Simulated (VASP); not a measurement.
# ErH4 (I4/m) in VASP: further runs, part 2 of 2

VASP 6.6.1.

## (3) Relaxation of cell and atoms, PBE

File INCAR:

```
SYSTEM = ErH4
  PREC = Accurate
  ENCUT = 500
  EDIFF = 1E-7
  ISMEAR = 0
  SIGMA = 0.1
  LREAL = .False.
  LASPH = .True.
  NELM = 200
  ALGO = Normal
  ISIF = 3
  LWAVE = .False.
  LCHARG = .False.
  GGA = PE
  IBRION = 2
  NSW = 90
  EDIFFG = -0.04
  GGA_COMPAT = .False.
  NELMIN = 4
  LMAXMIX = 6
```

File KPOINTS:

```
regular mesh
0
Gamma
  6 6 6
  0 0 0
```

File POSCAR:

```
ErH4
1.0
   -2.7383165000      2.7383165000      1.7208667100
    2.7383165000     -2.7383165000      1.7208667100
    2.7383165000      2.7383165000     -1.7208667100
Er H
1 4
Direct
    0.0000000000      0.0000000000      0.0000000000
    0.6024294600      0.2031955000      0.8056249600
    0.3975705400      0.7968045000      0.1943750400
    0.2031955000      0.3975705400      0.6007660500
    0.7968045000      0.6024294600      0.3992339500
```

Potentials or basis: VASP PAW PBE potentials, release 64 (Er_3, H), 4f in core.

The run is started by

```bash
$ cat potpaw_PBE.64/Er_3/POTCAR potpaw_PBE.64/H/POTCAR > POTCAR
$ mpirun -np 1 vasp_std > vasp.out
```

OUTCAR:

```text
SYSTEM = ErH4
   PREC = Accurate
   ENCUT = 500
   EDIFF = 1E-7
   ISMEAR = 0
   LREAL = .False.
   LASPH = .True.
   NELM = 200
   ISIF = 3
   GGA = PE
   IBRION = 2
   NSW = 90
   EDIFFG = -0.04
   NELMIN = 4

 ion  position               nearest neighbor table
   1  0.000  0.000  0.000-
   2  0.602  0.203  0.806-
   3  0.398  0.797  0.194-
   4  0.203  0.398  0.601-
   5  0.797  0.602  0.399-

  LATTYP: Found a body centered tetragonal cell.
 ALAT       =     5.4766330000
 C/A-ratio  =     0.6284396672

  Lattice vectors:

 A1 = (  -2.7383165000,   2.7383165000,   1.7208667100)
 A2 = (   2.7383165000,  -2.7383165000,   1.7208667100)
 A3 = (   2.7383165000,   2.7383165000,  -1.7208667100)

Analysis of symmetry for initial positions (statically):
=====================================================================
 Subroutine PRICEL returns:
 Original cell was already a primitive cell.

 Routine SETGRP: Setting up the symmetry group for a
 body centered tetragonal supercell.

 Subroutine GETGRP returns: Found  8 space group operations
 (whereof  8 operations were pure point group operations)
 out of a pool of 16 trial point group operations.

The static configuration has the point symmetry C_4h.

Analysis of symmetry for dynamics (positions and initial velocities):
=====================================================================
 Subroutine PRICEL returns:
 Original cell was already a primitive cell.

 Routine SETGRP: Setting up the symmetry group for a
 body centered tetragonal supercell.

 Subroutine GETGRP returns: Found  8 space group operations
 (whereof  8 operations were pure point group operations)
 out of a pool of 16 trial point group operations.

The dynamic configuration has the point symmetry C_4h.

 Subroutine INISYM returns: Found  8 space group operations
 (whereof  8 operations are pure point group operations),
 and found     1 'primitive' translations

----------------------------------------------------------------------------------------

                                     Primitive cell

  volume of cell :      51.6148

  direct lattice vectors                    reciprocal lattice vectors
    -2.738316500  2.738316500  1.720866710     0.000000000  0.182593940  0.290551265
     2.738316500 -2.738316500  1.720866710     0.182593940  0.000000000  0.290551265
     2.738316500  2.738316500 -1.720866710     0.182593940  0.182593940  0.000000000

  length of vectors
     4.237704183  4.237704183  4.237704183     0.343162622  0.343162622  0.258226827

  position of ions in fractional coordinates (direct lattice)
     0.000000000  0.000000000  0.000000000
     0.602429460  0.203195500  0.805624960
     0.397570540  0.796804500  0.194375040
     0.203195500  0.397570540  0.600766050
     0.796804500  0.602429460  0.399233950

  ion indices of the primitive-cell ions
   primitive index   ion index
                 1           1
                 2           2
                 3           3
                 4           4
                 5           5

[... 61 lines left out ...]
 SYSTEM =  ErH4
   PREC   = accura    normal or accurate (medium, high low for compatibility)
   ISTART =      0    job   : 0-new  1-cont  2-samecut
   ICHARG =      2    charge: 1-file 2-atom 10-const
   ISPIN  =      1    spin polarized calculation?
   LNONCOLLINEAR =      F non collinear calculations
   LSORBIT =      F    spin-orbit coupling
   LASPH  =      T    aspherical Exc in radial PAW
   ENCUT  =  500.0 eV  36.75 Ry    6.06 a.u.   7.73  7.73  7.73*2*pi/ulx,y,z
   NELM   =    200;   NELMIN=  4; NELMDL= -5     # of ELM steps
   EDIFF  = 0.1E-06   stopping-criterion for ELM
   LREAL  =      F    real-space projection
   EDIFFG = -.4E-01   stopping-criterion for IOM
   NSW    =     90    number of steps for IOM
   IBRION =      2    ionic relax: 0-MD 1-quasi-New 2-CG
   NFREE  =      1    steps in history (QN), initial steepest desc. (CG)
   ISIF   =      3    stress and relaxation
   ISYM   =      2    0-nonsym 1-usesym 2-fastsym
   POTIM  = 0.5000    time-step for ionic-motion
   TEBEG  =    0.0;   TEEND  =   0.0 temperature during run
   PSTRESS=    0.0 pullay stress
   NELECT =      13.0000    total number of electrons
   NUPDOWN=      -1.0000    fix difference up-down
   EMIN   =  10.00;   EMAX   =-10.00  energy-range for DOS
   EFERMI =   0.00;   METHOD = LEGACY
   ISMEAR =     0;   SIGMA  =   0.10  broadening in eV -4-tet -1-fermi 0-gaus
   EFERMI_NEDOS =   21; number of points for ismear=-14 and -15
   IALGO  =     38    algorithm
   IMIX   =      4    mixing-type and parameters
     AMIX     =   0.40;   BMIX     =  1.00
     AMIX_MAG =   1.60;   BMIX_MAG =  1.00
  volume/ion in A,a.u.               =      10.32        69.66
  Fermi-wavevector in a.u.,A,eV,Ry     =   1.033866  1.953724 14.542993  1.068880
  Thomas-Fermi vector in A             =   2.168134
   LORBIT       =      0    0 simple, 1 ext, 2 COOP (PROOUT), +10 PAW based schemes
   GGA     = PE    functional components
   LHFCALC =     F    Hartree Fock is set to
   AEXX    =    0.0000 exact exchange contribution
   IVDW    =     0    specifies the selected vdW correction
   LEPSILON=     F    determine dielectric tensor
   LRPA    =     F    only Hartree local field effects (RPA)
 conjugate gradient relaxation of ions
 non-spin polarized calculation
 Gauss-broadening in eV      SIGMA  =   0.10
  energy-cutoff  :      500.00
  volume of cell :       51.61
 maximum number of plane-waves:      1330
   NGX = 15   NGY = 15   NGZ = 15

--------------------------------------- Ionic step        1  -------------------------------------------

 number of electron      13.0000001 magnetization

 Free energy of the ion-electron system (eV)
  ---------------------------------------------------
  ext. energy  EPLUGINS =         0.00000000
  ---------------------------------------------------
  free energy    TOTEN  =       -17.58139566 eV

  energy without entropy =      -17.56671634  energy(sigma->0) =      -17.57405600

------------------------ aborting loop because EDIFF is reached ----------------------------------------

  FORCE on cell =-STRESS in cart. coord.  units (eV):
  Direction    XX          YY          ZZ          XY          YZ          ZX
  --------------------------------------------------------------------------------------
  -------------------------------------------------------------------------------------
  Total       -5.3661455     -5.3661455     -2.3570911      0.0000000      0.0000000      0.0000000
  in kB     -166.5706621   -166.5706621    -73.1665255      0.0000006      0.0000000      0.0000000
  external PRESSURE =    -135.4359499 kB  Pullay stress =       0.0000000 kB
[... 26 lines left out ...]
--------------------------------------- Ionic step        2  -------------------------------------------

 number of electron      13.0000000 magnetization

 E-fermi :   0.6386     XC(G=0):  -9.8070

 val. band max:        0.6066478918   @ k =   0.5000   0.3333   0.0000
 cond. band min:       0.6427385750   @ k =   0.3333   0.3333   0.1667
 fundamental gap:      0.0360906832
 Fermi energy:         0.6385924193

 k-point     1 :       0.0000    0.0000    0.0000
  band No.  band energies     occupation
      1     -22.7377      2.00000
      2     -22.7377      2.00000
      3     -22.5133      2.00000
      4      -6.8919      2.00000
      5      -0.9490      2.00000
      6       1.4948      0.00000
      7       1.4948      0.00000
      8       2.6014      0.00000
      9       5.4134      0.00000
     10       5.4307      0.00000
[... 370 lines left out ...]
  FREE ENERGIE OF THE ION-ELECTRON SYSTEM (eV)
  ---------------------------------------------------
  free  energy   TOTEN  =       -18.3669052635 eV

  energy  without entropy=      -18.3573057518  energy(sigma->0) =      -18.36210551

[... ionic steps 4 to 23 ...]

--------------------------------------- Ionic step       24  -------------------------------------------

 number of electron      13.0000000 magnetization

------------------------ aborting loop because EDIFF is reached ----------------------------------------
[... 73 lines left out ...]
--------------------------------------- Ionic step       26  -------------------------------------------

 number of electron      13.0000000 magnetization

 Free energy of the ion-electron system (eV)
  ---------------------------------------------------
  ext. energy  EPLUGINS =         0.00000000
  ---------------------------------------------------
  free energy    TOTEN  =       -18.77877301 eV

  energy without entropy =      -18.77420422  energy(sigma->0) =      -18.77648862

 E-fermi :   3.8723     XC(G=0): -10.8967

 val. band max:        3.8310231490   @ k =   0.5000   0.0000   0.0000
 cond. band min:       3.9483727014   @ k =  -0.3333   0.3333   0.1667
 fundamental gap:      0.1173495524
 Fermi energy:         3.8722700906

 k-point     1 :       0.0000    0.0000    0.0000
  band No.  band energies     occupation
      1     -20.8132      2.00000
      2     -20.8132      2.00000
      3     -20.7808      2.00000
      4      -7.0882      2.00000
      5       3.1019      2.00000
      6       3.1019      2.00000
      7       3.8075      1.64046
      8       4.8288      0.00000
      9       5.6385      0.00000
     10       5.6385      0.00000
[... 331 lines left out ...]
  FREE ENERGIE OF THE ION-ELECTRON SYSTEM (eV)
  ---------------------------------------------------
  free  energy   TOTEN  =       -18.7787730102 eV

  energy  without entropy=      -18.7742042234  energy(sigma->0) =      -18.77648862

 reached required accuracy - stopping structural energy minimisation
```

Run time: 2.7 min. Hardware: 1 thread of Intel Xeon 6975P-C (Granite Rapids), shared host; peak memory 0.2 GiB.

Results:

| Quantity | Value |
| --- | --- |
| Free energy | -18.7788 eV |
| Relaxed volume | 7.12 Å³/atom |
| Relaxed cell | a = 3.614 Å, b = 3.614 Å, c = 3.614 Å, α = 104.95°, β = 104.95°, γ = 118.96° |
| Space group after relaxing (to 0.1 Å) | I4/mmm (No. 139) |
| Energy gained by relaxing | 239.5 meV/atom |
| Ionic steps | 26 |
| Pressure after relaxing | 0.0 GPa |
| Largest force after relaxing | 0.026 eV/Å |
| Band gap on the k mesh | zero (an odd number of electrons rules out a gap without spin polarisation) |

Forces in eV/Å, atoms in the order of the input:
```
Er   0.000  0.000  0.000
H    0.017  0.019  0.000
H   -0.017 -0.019  0.000
H   -0.019  0.017  0.000
H    0.019 -0.017  0.000
```

Stress tensor (GPa, compression positive):
```
 0.09  0.00  0.00
 0.00  0.09  0.00
 0.00  0.00 -0.21
```

The path:
| step | energy change (eV) | largest force (eV/Å) | pressure (GPa) | volume (Å³) |
| --- | --- | --- | --- | --- |
| 1 | 0.0000 | 0.4997 | -13.54 | 51.61 |
| 2 | -0.5449 | 0.3694 | -8.49 | 45.35 |
| 3 | -0.7855 | 0.2515 | -0.57 | 40.23 |
| 4 | -0.7991 | 0.2316 | 3.02 | 38.64 |
| 5 | -0.7994 | 0.2333 | 2.43 | 38.88 |
| 6 | -0.8798 | 0.2473 | 1.66 | 38.94 |
| 7 | -0.9397 | 0.3166 | 0.60 | 38.96 |
| 8 | -0.9712 | 0.2189 | -0.48 | 39.26 |
| 9 | -1.0025 | 0.1053 | -2.18 | 39.83 |
| 10 | -1.0044 | 0.0692 | -2.74 | 40.09 |
| 11 | -1.0202 | 0.1531 | -1.40 | 39.24 |
| 12 | -1.0216 | 0.1922 | -0.86 | 38.92 |
| 13 | -1.0386 | 0.1643 | -0.48 | 38.45 |
| 14 | -1.0508 | 0.1852 | 0.63 | 37.50 |
| 15 | -1.0656 | 0.1813 | 0.46 | 37.36 |
| 16 | -1.0990 | 0.1965 | -0.15 | 36.94 |
| 17 | -1.1062 | 0.3659 | -0.88 | 36.11 |
| 18 | -1.1158 | 0.2753 | -0.70 | 36.49 |
| 19 | -1.1379 | 0.2393 | -0.20 | 36.15 |
| 20 | -1.1589 | 0.1695 | 1.70 | 35.24 |
| 21 | -1.1801 | 0.1269 | 0.30 | 35.58 |
| 22 | -1.1893 | 0.0970 | -1.61 | 36.16 |
| 23 | -1.1904 | 0.0958 | -1.19 | 36.02 |
| 24 | -1.1961 | 0.0478 | 0.42 | 35.43 |
| 25 | -1.1962 | 0.0447 | 0.55 | 35.39 |
| 26 | -1.1974 | 0.0256 | -0.01 | 35.58 |

Final structure:
```yaml
crystal:
  lattice:
    - [-2.20136, 2.20136, 1.83542]
    - [2.20136, -2.20136, 1.83542]
    - [2.20136, 2.20136, -1.83542]
  atoms:
    - { symbol: Er, position: [0.00000, 0.00000, 0.00000] }
    - { symbol: H, position: [0.49586, 0.21051, 0.70637] }
    - { symbol: H, position: [0.50414, 0.78949, 0.29363] }
    - { symbol: H, position: [0.21051, 0.50414, 0.71464] }
    - { symbol: H, position: [0.78949, 0.49586, 0.28536] }
```

Levels at points of the mesh, in eV from the Fermi level:
| k point | band 5 | band 6 | band 7 | band 8 | band 9 | band 10 |
| --- | --- | --- | --- | --- | --- | --- |
| (0.00, 0.00, 0.00) | -0.77 | -0.77 | -0.06 | 0.96 | 1.77 | 1.77 |
| (0.50, 0.00, 0.00) | -6.26 | -4.31 | -0.04 | 2.45 | 4.93 | 5.28 |
| (0.50, 0.50, 0.00) | -6.62 | -1.64 | 0.49 | 0.82 | 1.27 | 5.50 |
| (0.50, 0.50, 0.50) | -6.49 | -2.71 | -2.71 | 4.92 | 4.92 | 5.47 |

Caveat: the electronic state changed during the relaxation; the volume moved by over 15 % at a fixed basis, so the end points are rough; spin-orbit coupling is left out, which moves the levels of the heavy elements; the 4f electrons are frozen in the core, so they carry no moment and show no levels. Spin polarisation is off, so any magnetic state and its effect on volume and gap are missing.
